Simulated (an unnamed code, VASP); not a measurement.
# Al2O3 (partly crystallised Al2O3) in two plane-wave programs

Wanted: the spread between two codes on one cell, functional and k mesh. Of the first pair: The structure shown is the start of the unnamed-code relaxation below; VASP solves that cell, so the two are compared at the walk's first step.

Calculated with the unnamed code; plane waves, with VASP 6.6.1 beside it; PBE.

## 1. Set-up

The cell holds 155 atoms: 62 Al and 93 O. Its edges and angles: a = 10.813 Å, b = 10.626 Å, c = 11.494 Å, α = 87.5°, β = 90.1°, γ = 93.6°. As first built, before any earlier steps moved the atoms or strained the cell (in the runner's words): 155 atoms (62 Al, 93 O) placed at random at 3.6 g/cm^3, melted at 5000 K for 10 ps at fixed volume with the Morse and Coulomb pair potential with partial charges (Pedone, Malavasi, Menziani, Cormack and Segre, J. Phys. Chem. B 110, 11780 (2006)). Quenched from 5000 K to 300 K at 20 K/ps and fixed volume, held 5 ps, then minimised at fixed cell.

## 2. The unnamed code: relaxation, PBE

The unnamed code runs on its PAW soft_1 files.

The two programs are compared at the cell with which this relaxation starts, whose forces are those of its first step.

Input file input.yaml:

```yaml
crystal:
  lattice:
    - [10.80754, -0.33595, -0.00826]
    - [-0.33595, 10.61782, 0.23781]
    - [-0.00826, 0.23781, 11.49107]
  atoms:
    - { symbol: Al, position: [0.27093, 0.78579, 0.2634] }
    - { symbol: Al, position: [0.60728, 0.65892, 0.36196] }
    - { symbol: Al, position: [0.83733, 0.15184, 0.60355] }
    - { symbol: Al, position: [0.99559, 0.81556, 0.48934] }
    - { symbol: Al, position: [0.53852, 0.49511, 0.58429] }
    - { symbol: Al, position: [0.41812, 0.46189, 0.13776] }
    - { symbol: Al, position: [0.76241, 0.26805, 0.911] }
    - { symbol: Al, position: [0.12076, 0.04509, 0.12958] }
    - { symbol: Al, position: [0.47092, 0.1121, 0.86493] }
    - { symbol: Al, position: [0.95526, 0.39254, 0.77031] }
    - { symbol: Al, position: [0.97447, 0.67168, 0.78103] }
    - { symbol: Al, position: [0.81998, 0.65191, 0.60983] }
    - { symbol: Al, position: [0.59916, 0.59814, 0.00695] }
    - { symbol: Al, position: [0.3631, 0.54264, 0.44959] }
    - { symbol: Al, position: [0.67136, 0.52123, 0.77035] }
    - { symbol: Al, position: [0.15761, 0.97961, 0.37723] }
    - { symbol: Al, position: [0.88864, 0.04906, 0.3292] }
    - { symbol: Al, position: [0.81601, 0.40988, 0.59851] }
    - { symbol: Al, position: [0.49402, 0.75765, 0.14536] }
    - { symbol: Al, position: [0.47731, 0.3672, 0.88334] }
    - { symbol: Al, position: [0.65379, 0.00703, 0.74291] }
    - { symbol: Al, position: [0.93293, 0.04304, 0.85393] }
    - { symbol: Al, position: [0.18652, 0.18567, 0.81168] }
    - { symbol: Al, position: [0.55267, 0.75775, 0.61915] }
    - { symbol: Al, position: [0.5637, 0.24557, 0.11253] }
    - { symbol: Al, position: [0.84307, 0.89235, 0.64979] }
    - { symbol: Al, position: [0.09937, 0.0449, 0.62679] }
    - { symbol: Al, position: [0.18976, 0.45812, 0.86179] }
    - { symbol: Al, position: [0.77216, 0.26183, 0.36302] }
    - { symbol: Al, position: [0.30149, 0.68301, 0.99898] }
[... 119 atom lines left out ...]
    - { symbol: O, position: [0.5254, 0.12204, 0.20842] }
    - { symbol: O, position: [0.3029, 0.55613, 0.10343] }
    - { symbol: O, position: [0.13363, 0.40261, 0.23221] }
    - { symbol: O, position: [0.31111, 0.06445, 0.10577] }
    - { symbol: O, position: [0.99838, 0.16464, 0.58139] }
    - { symbol: O, position: [0.6708, 0.62997, 0.87429] }
kpoints:
  mp_grid: { grid: [1, 1, 1] }
hamiltonian:
  xc: pbe
  pseudopotentials: { kind: paw, paw: { folder: soft_1 } }
scf:
  occupations: { method: fixed }
output:
  forces: true
  eigenvalues: true
  stress: true
relax:
  f_tol: 0.05
  max_steps: 70
```

Run with:

```sh
$ dft run input.yaml --threads 4 --pin off --max-ram 8192MiB --backend cpu --events-out ev --progress --plain --runs-dir out
```

Numbers of over 12 decimals in the logs are rounded to 6 here.

Output:

```text
Warning: output.stress: scf.convergence.dr2_threshold = 1e-7 eV (the SCF's general default) is looser than the 1.08e-8 eV advised for a printed stress (1e-10 eV for each atom of the cell: 155, of which 108 are counted). What an SCF threshold leaves in a stress goes as its square root, and in the free energy as the threshold itself, and one threshold admits the most on a small cell: [figures from the program's tests c [...]
Engine: dft, x86_64-unknown-linux-gnu
Pseudopotentials: kind: paw
Pseudopotential: Al, paw, valence charge 3, recommended cutoff 420 eV (normal), soft_1/Al.paw
Pseudopotential: O, paw, valence charge 6, recommended cutoff 420 eV (normal), soft_1/O.paw
Functional definition: PBE
  parameter kappa = 0.804
  parameter beta = 0.066725
  exchange = pbe_x(kappa = kappa, mu = beta*pi^2/3)
  correlation = pbe_c(beta = beta)
Crystal: 155 atoms, lattice volume = 1316.722 Å³
Basis set: ecut = 420 eV, 25727 PW (Γ), exchange–correlation on 150×144×160 points (8 copies of the dense FFT grid, shifted against one another)
Bands: 527, of which v1, the nominal top of the filled ones, is band 372 counted from 1 (371 counted from 0)
Symmetry: 1 space group operations
Space group: P1 (ITA 1), of the structure as read, at distance tolerance 1.1e-4 Å
k-points: 1
Non-local potential: Al, projectors of the file, l = 0: 2, l = 1: 2, l = 2: 1
Non-local potential: O, projectors of the file, l = 0: 2, l = 1: 2, l = 2: 1
PAW form: soft (Blöchl's): semilocal exchange-correlation on the pseudo side does not see the compensation charge
PAW one-centre angular grid: Al, 110 points (default); XC on 64 Gauss nodes
PAW one-centre angular grid: O, 110 points (default); XC on 64 Gauss nodes
Initial density: superposition of atomic densities (chi_scale 0.1, normalization cell, long waves kept (reshape's long-wave potential 0.07 eV rms))
Initial wavefunctions: pseudopotential atomic-orbital guess
Functional: x = pbe(κ = 0.804, μ = 0.219515), c = pbe(β = 0.066725)
SCF iter   1: F=—  HF=-86378.619533 eV  |F-HF|=—  |Δ(HF+E_count)|=         —  Δρ=1.47e-1  dr2=2.61e2  ethr=3.10e-3  ⟨swp⟩=5.0  Hψ=1824  notcnv=0  defer=151
preconditioner: auto → Resta (q_TF=auto, 2.481 Å⁻¹)  ε∞=3.2  [insulator: Δε(μ)=6.835 eV  Ē_g=18.819 eV  n_scr=346 (ndim 8)  ℏωp=27.9 eV  f_vac=0.000  ε∞_Penn≈3.2]
SCF iter   2: F=—  HF=-86306.470286 eV  |F-HF|=—  |Δ(HF+E_count)|=    7.21e1  Δρ=4.56e-2  dr2=1.57e1  ethr=3.10e-3  ⟨swp⟩=3.0  Hψ=991  notcnv=0  defer=151
SCF iter   3: F=—  HF=-86303.652077 eV  |F-HF|=—  |Δ(HF+E_count)|=    2.82e0  Δρ=2.32e-2  dr2=4.28e0  ethr=2.11e-3  ⟨swp⟩=2.0  Hψ=608  notcnv=0  defer=153
SCF iter   4: F=—  HF=-86303.436646 eV  |F-HF|=—  |Δ(HF+E_count)|=   2.15e-1  Δρ=3.32e-3  dr2=9.90e-2  ethr=5.75e-4  ⟨swp⟩=3.0  Hψ=754  notcnv=0  defer=152
SCF iter   5: F=—  HF=-86303.444740 eV  |F-HF|=—  |Δ(HF+E_count)|=   8.09e-3  Δρ=1.33e-3  dr2=1.57e-2  ethr=1.33e-5  ⟨swp⟩=3.0  Hψ=725  notcnv=0  defer=153
SCF iter   6: F=—  HF=-86303.452999 eV  |F-HF|=—  |Δ(HF+E_count)|=   8.26e-3  Δρ=3.39e-4  dr2=1.29e-3  ethr=2.11e-6  ⟨swp⟩=2.0  Hψ=801  notcnv=0  defer=153
SCF iter   7: F=—  HF=-86303.454410 eV  |F-HF|=—  |Δ(HF+E_count)|=   1.41e-3  Δρ=2.05e-4  dr2=4.00e-4  ethr=1.73e-7  ⟨swp⟩=2.0  Hψ=754  notcnv=0  defer=153
SCF iter   8: F=-86303.454416 eV  HF=-86303.454404 eV  |F-HF|=1.24e-5  |Δ(HF+E_count)|=   6.42e-6  Δρ=3.49e-5  dr2=1.48e-5  ethr=8.40e-9  ⟨swp⟩=20.0  Hψ=4238  notcnv=0
SCF 1 converged in 8 iterations: F = -86303.454416 eV  dr2 = 1.48e-5
  greatest PAW one-centre occupation: 0.871 electrons in one spin orbital (limit 2), on the O atom at site 78 (counted from 0), in its partial waves of l = 0
relax step   1: F+E_penalty+E_count = -86303.45441599 eV  Δ(F+E_penalty+E_count) = +0.000e0 eV  max|allowed force component| = 1.108e0 eV/Å  Δτ_max = 0.0000 Å  (8 SCF iters, dr2 threshold 6.25e-5 eV, accepted)
Initial density: handed on by an earlier stage of this run
Initial wavefunctions: those handed on with the density
[...]
- { symbol: Al, position: [0.720110, 0.897396, 0.445687] }
    - { symbol: Al, position: [0.638487, 0.019975, 0.236590] }
    - { symbol: Al, position: [0.294734, 0.948214, 0.997051] }
    - { symbol: Al, position: [0.019918, 0.291671, 0.986821] }
    - { symbol: Al, position: [0.636880, 0.259613, 0.726932] }
    - { symbol: Al, position: [0.369025, 0.091971, 0.246053] }
    - { symbol: Al, position: [0.772236, 0.766235, 0.899420] }
    - { symbol: Al, position: [0.202217, 0.819063, 0.769087] }
    - { symbol: Al, position: [0.475158, 0.837696, 0.858228] }
    - { symbol: Al, position: [0.300213, 0.211984, 0.018409] }
    - { symbol: Al, position: [0.355189, 0.346414, 0.690434] }
    - { symbol: Al, position: [0.138489, 0.539583, 0.119736] }
    - { symbol: Al, position: [0.360211, 0.602931, 0.734442] }
    - { symbol: Al, position: [0.024222, 0.798620, 0.984643] }
    - { symbol: O, position: [0.885129, 0.393747, 0.918491] }
    - { symbol: O, position: [0.167800, 0.822468, 0.459739] }
    - { symbol: O, position: [0.830114, 0.757215, 0.741264] }
    - { symbol: O, position: [0.556129, 0.379439, 0.222156] }
    - { symbol: O, position: [0.665423, 0.894851, 0.625071] }
    - { symbol: O, position: [0.801223, 0.049481, 0.477593] }
    - { symbol: O, position: [0.886946, 0.894723, 0.937106] }
    - { symbol: O, position: [0.647533, 0.625568, 0.640427] }
    - { symbol: O, position: [0.297130, 0.095418, 0.888581] }
    - { symbol: O, position: [0.476685, 0.479236, 0.750532] }
    - { symbol: O, position: [0.831871, 0.520309, 0.723871] }
    - { symbol: O, position: [0.994138, 0.665520, 0.607959] }
    - { symbol: O, position: [0.467634, 0.737322, 0.745598] }
    - { symbol: O, position: [0.833806, 0.287655, 0.507201] }
    - { symbol: O, position: [0.480765, 0.989993, 0.743781] }
    - { symbol: O, position: [0.903610, 0.656989, 0.932515] }
    - { symbol: O, position: [0.529631, 0.784993, 0.278967] }
    - { symbol: O, position: [0.472535, 0.220591, 0.981837] }
    - { symbol: O, position: [0.230161, 0.698751, 0.670775] }
    - { symbol: O, position: [0.951105, 0.040081, 0.172315] }
    - { symbol: O, position: [0.650893, 0.391326, 0.627432] }
    - { symbol: O, position: [0.542812, 0.600279, 0.172469] }
    - { symbol: O, position: [0.544666, 0.517665, 0.416243] }
    - { symbol: O, position: [0.355553, 0.708727, 0.384903] }
[...]
- { symbol: O, position: [0.663214, 0.137506, 0.627921] }
    - { symbol: O, position: [0.125691, 0.938504, 0.011324] }
    - { symbol: O, position: [0.525828, 0.138075, 0.215355] }
    - { symbol: O, position: [0.302487, 0.555402, 0.101921] }
    - { symbol: O, position: [0.134271, 0.398027, 0.227501] }
    - { symbol: O, position: [0.307673, 0.060291, 0.106644] }
    - { symbol: O, position: [1.005013, 0.163557, 0.582171] }
    - { symbol: O, position: [0.665518, 0.631780, 0.875058] }
```

Run time: 87 s. Hardware: 4 threads of Intel Xeon Platinum 8488C (Sapphire Rapids), shared host; peak memory 2.1 GiB.

## 3. VASP: single point, PBE, start cell, pair 1

The same cell, functional and mesh now go to VASP, with its own data sets.

Lines of VASP's logs that name or quote its potential files are left out.

Input file INCAR:

```
SYSTEM = Al2O3
PREC = Accurate
ENCUT = 520
EDIFF = 1E-06
NELM = 120
ISMEAR = 0
SIGMA = 0.01
LREAL = Auto
ALGO = Normal
GGA = PE
NBANDS = 480
LORBIT = 11
LWAVE = .FALSE.
LCHARG = .FALSE.
ISIF = 2
LASPH = .TRUE.
GGA_COMPAT = .FALSE.
EFERMI = MIDGAP
```

Input file POSCAR:

```
Al2O3
1.0
   10.8075400000     -0.3359500000     -0.0082600000
   -0.3359500000     10.6178200000      0.2378100000
   -0.0082600000      0.2378100000     11.4910700000
Al O
62 93
Direct
    0.2709276955      0.7857901683      0.2634018506
    0.6072755975      0.6589239909      0.3619608428
    0.8373315993      0.1518364304      0.6035476363
    0.9955855088      0.8155625443      0.4893429948
    0.5385182651      0.4951077931      0.5842890676
    0.4181165307      0.4618938280      0.1377600755
    0.7624099125      0.2680481440      0.9109989737
    0.1207599694      0.0450897342      0.1295766789
    0.4709215077      0.1120962574      0.8649266083
    0.9552624382      0.3925414017      0.7703060026
    0.9744679077      0.6716759907      0.7810341280
    0.8199780788      0.6519084957      0.6098337805
    0.5991559830      0.5981390521      0.0069537110
    0.3630996430      0.5426412077      0.4495885672
    0.6713619353      0.5212318693      0.7703539617
    0.1576137110      0.9796118227      0.3772268728
    0.8886390609      0.0490638371      0.3292010481
    0.8160082745      0.4098774838      0.5985140865
    0.4940193042      0.7576506774      0.1453566719
    0.4773110186      0.3672020833      0.8833396944
    0.6537934651      0.0070325686      0.7429097481
    0.9329330560      0.0430357380      0.8539301996
    0.1865161793      0.1856722185      0.8116812371
    0.5526678150      0.7577477610      0.6191473067
    0.5637016967      0.2455697597      0.1125271390
    0.8430736323      0.8923493344      0.6497875475
    0.0993714592      0.0448988427      0.6267861404
    0.1897585294      0.4581172414      0.8617929004
    0.7721609890      0.2618312617      0.3630220647
    0.3014941535      0.6830139561      0.9989811909
[... 119 atom lines left out ...]
    0.5254037787      0.1220442664      0.2084241492
    0.3028982892      0.5561274739      0.1034324276
    0.1336266920      0.4026127467      0.2322114842
    0.3111093811      0.0644542272      0.1057727352
    0.9983783491      0.1646425401      0.5813899805
    0.6707965959      0.6299729347      0.8742899413
```

Input file KPOINTS:

```
Automatic mesh
0
Gamma
1 1 1
0 0 0
```

The projector-augmented-wave data sets are Al and O (PBE family, release 64).

Run with:

```sh
$ export OMP_NUM_THREADS=3
$ mpirun -np 1 vasp_gam
```

Output:

```text
[banner, memory and clock lines left out]
running    1 mpi-ranks, on    1 nodes
[...]
Offloading initialized ...    1 GPUs detected
[...]
LDA part: xc-table for (Slater+PW92), standard interpolation
 POSCAR, INCAR and KPOINTS ok, starting setup
[...]
entering main loop
       N       E                     dE             d eps       ncg     rms          rms(c)
DAV:   1     0.648621481740E+04    0.64862E+04   -0.45633E+05   968   0.158E+03
DAV:   2    -0.790285896786E+03   -0.72765E+04   -0.70620E+04  1160   0.384E+02
DAV:   3    -0.127232736373E+04   -0.48204E+03   -0.47934E+03  1152   0.103E+02
DAV:   4    -0.127954707572E+04   -0.72197E+01   -0.71988E+01  1144   0.140E+01
[...]
DAV:  16    -0.113297528761E+04    0.10441E-04   -0.40019E-05  1152   0.179E-02    0.139E-02
DAV:  17    -0.113297528534E+04    0.22630E-05   -0.22847E-05  1152   0.115E-02    0.684E-03
DAV:  18    -0.113297528547E+04   -0.12418E-06   -0.69361E-06   952   0.450E-03
   1 F= -.11329753E+04 E0= -.11329753E+04  d E =0.000000E+00
```

Parts of OUTCAR (step 3):

```text
  FREE ENERGIE OF THE ION-ELECTRON SYSTEM (eV)
  ---------------------------------------------------
  free  energy   TOTEN  =     -1132.9752854677 eV

  energy  without entropy=    -1132.9752854677  energy(sigma->0) =    -1132.97528547
```

The run ends at a pressure of 27.54 GPa, with forces up to 1.4 eV/Å.

## 4. Side by side

Known differences besides the potentials themselves: fixed occupations in the unnamed code, narrow Gaussian smearing in VASP; the cutoff is 420 eV in the unnamed code and 520 eV in VASP (PREC = Accurate, projectors in real space). Total energies have different zeros and are not compared.

Forces on 10 of the 155 atoms, those with the largest forces and the largest differences (eV/Å; atoms numbered as in POSCAR):

| atom | unnamed code x, y, z | VASP x, y, z |
| --- | --- | --- |
| Al49 | -0.183, -0.334, 0.274 | -0.173, -0.367, 0.280 |
| O73 | 0.639, 0.030, 0.636 | 0.658, 0.026, 0.659 |
| O106 | -0.469, 0.580, -0.567 | -0.473, 0.582, -0.586 |
| O107 | 0.380, -0.282, 0.909 | 0.390, -0.286, 0.931 |
| O110 | -0.213, 0.865, -0.632 | -0.217, 0.889, -0.644 |
| O117 | 0.669, 0.844, -0.452 | 0.686, 0.833, -0.457 |
| O124 | -0.221, 0.661, 0.689 | -0.218, 0.663, 0.704 |
| O130 | 0.497, -1.107, -0.721 | 0.505, -1.111, -0.735 |
| O131 | -0.300, -1.037, 0.925 | -0.316, -1.057, 0.933 |
| O138 | -0.573, 0.322, 0.570 | -0.575, 0.329, 0.603 |

The forces differ by 10 meV/Å r.m.s., which is 3.0 % of the r.m.s. force of 0.336 eV/Å (both taken over all components).

## 5. The unnamed code: relaxation, PBE

This run makes the geometry at which the two programs are then compared.

The structure compared here is the end of the unnamed-code relaxation.

This is the run of step 2 again, met here at its other cell.

## 6. VASP: single point, PBE, relaxed atoms in a fixed cell, pair 2

The same cell, functional and mesh now go to VASP, with its own data sets.

Changes to INCAR since step 3:

```diff
@@ -2,3 +2,3 @@
 PREC = Accurate
-ENCUT = 520
+ENCUT = 600
 EDIFF = 1E-06
```

Input file POSCAR:

```
Al2O3
1.0
   10.8075400000     -0.3359500000     -0.0082600000
   -0.3359500000     10.6178200000      0.2378100000
   -0.0082600000      0.2378100000     11.4910700000
Al O
62 93
Direct
    0.2719700000      0.7863200000      0.2614600000
    0.6049200000      0.6623000000      0.3410200000
    0.8422400000      0.1502600000      0.6084700000
    0.0029100000      0.8087500000      0.4874300000
    0.5457900000      0.4992200000      0.5779900000
    0.4177100000      0.4651600000      0.1521500000
    0.7622100000      0.2650900000      0.9132800000
    0.1166100000      0.0401800000      0.1330300000
    0.4650500000      0.1091900000      0.8599200000
    0.9542500000      0.3934900000      0.7713400000
    0.9646000000      0.6675200000      0.7809100000
    0.8168700000      0.6536100000      0.6044900000
    0.6021600000      0.6013300000      0.0139000000
    0.3708200000      0.5427400000      0.4434900000
    0.6676700000      0.5211200000      0.7712700000
    0.1659600000      0.9756400000      0.3751500000
    0.9012100000      0.0554800000      0.3283800000
    0.8185600000      0.4115900000      0.5979300000
    0.5004800000      0.7734000000      0.1328900000
    0.4766800000      0.3676600000      0.8870000000
    0.6542600000      0.0042800000      0.7412100000
    0.9332000000      0.0341700000      0.8608700000
    0.1845200000      0.1842900000      0.8117400000
    0.5507600000      0.7603400000      0.6139700000
    0.5572400000      0.2597600000      0.1105700000
    0.8459900000      0.8923400000      0.6457300000
    0.1050700000      0.0434000000      0.6281500000
    0.1862000000      0.4571300000      0.8636300000
    0.7743700000      0.2593100000      0.3671700000
    0.2994700000      0.6849000000      0.9985700000
[... 119 atom lines left out ...]
    0.5258300000      0.1380800000      0.2153500000
    0.3024900000      0.5554000000      0.1019200000
    0.1342700000      0.3980300000      0.2275000000
    0.3076700000      0.0602900000      0.1066400000
    0.0050100000      0.1635600000      0.5821700000
    0.6655200000      0.6317800000      0.8750600000
```

KPOINTS is that of step 3.

Output:

```text
[... set-up lines as in an earlier step ...]
 entering main loop
       N       E                     dE             d eps       ncg     rms          rms(c)
DAV:   1     0.699143775510E+04    0.69914E+04   -0.49334E+05   968   0.177E+03
DAV:   2    -0.735549620949E+03   -0.77270E+04   -0.74801E+04  1176   0.403E+02
DAV:   3    -0.126803995379E+04   -0.53249E+03   -0.52938E+03  1160   0.109E+02
DAV:   4    -0.127634961017E+04   -0.83097E+01   -0.82849E+01  1144   0.150E+01
[...]
DAV:  16    -0.113600881677E+04    0.12954E-04   -0.55052E-05  1152   0.198E-02    0.169E-02
DAV:  17    -0.113600881416E+04    0.26174E-05   -0.25683E-05  1136   0.107E-02    0.681E-03
DAV:  18    -0.113600881424E+04   -0.78748E-07   -0.65232E-06  1064   0.461E-03
   1 F= -.11360088E+04 E0= -.11360088E+04  d E =0.000000E+00
```

Parts of OUTCAR (step 6):

```text
  FREE ENERGIE OF THE ION-ELECTRON SYSTEM (eV)
  ---------------------------------------------------
  free  energy   TOTEN  =     -1136.0088142358 eV

  energy  without entropy=    -1136.0088142358  energy(sigma->0) =    -1136.00881424
```

The run ends at a pressure of 21.26 GPa, with forces up to 0.067 eV/Å.

## 7. Side by side

What differs besides the data sets and the points named for the pairs above, as far as they apply: the cutoff is 420 eV in the unnamed code and 600 eV in VASP (PREC = Accurate, projectors in real space). Total energies have different zeros and are not compared.

Compared:

| quantity | unnamed code | VASP | difference |
| --- | --- | --- | --- |
| pressure (GPa) | 21.51 | 21.26 | +0.25 |
| gap on the k mesh (eV) | 4.758 | 4.743 | +0.015 |

The largest component of a force difference here is 26 meV/Å. A gap on the mesh is an upper bound, since the band edges may lie between its points.

## 8. Results

```yaml
r_m_s_force_difference_single_point_pbe_start_cell_pair_1: 3.0 % of the r.m.s. force
difference_in_gap_on_the_k_mesh_single_point_pbe_relaxed_atoms_in_a_fixed_cell_pair_2: 0.015 eV
r_m_s_force_difference_single_point_pbe_relaxed_atoms_in_a_fixed_cell_pair_2: 8.1 meV/Å
```

The r.m.s. force difference is 3.0 % of the r.m.s. force (single point, PBE, start cell, pair 1), at about the 3 % picked in this series as the mark of a large difference. How closely two codes agree says nothing of how well the functional describes the real material.

[Lines on the potential files, build, host, timing and source positions are cut from VASP's logs without a mark.]

[Logs are printed without paths, hosts, clocks, repeated set-up lines and the standing remarks that a program may print on its own settings, such as how far it seeks lower states.]

[Hosts, paths, dates, database ids (printed as entryN), source tags and the programs' standing remarks are cut or masked in the printed files.]

[VASP runs that did not converge can be left out without a line of their own.]
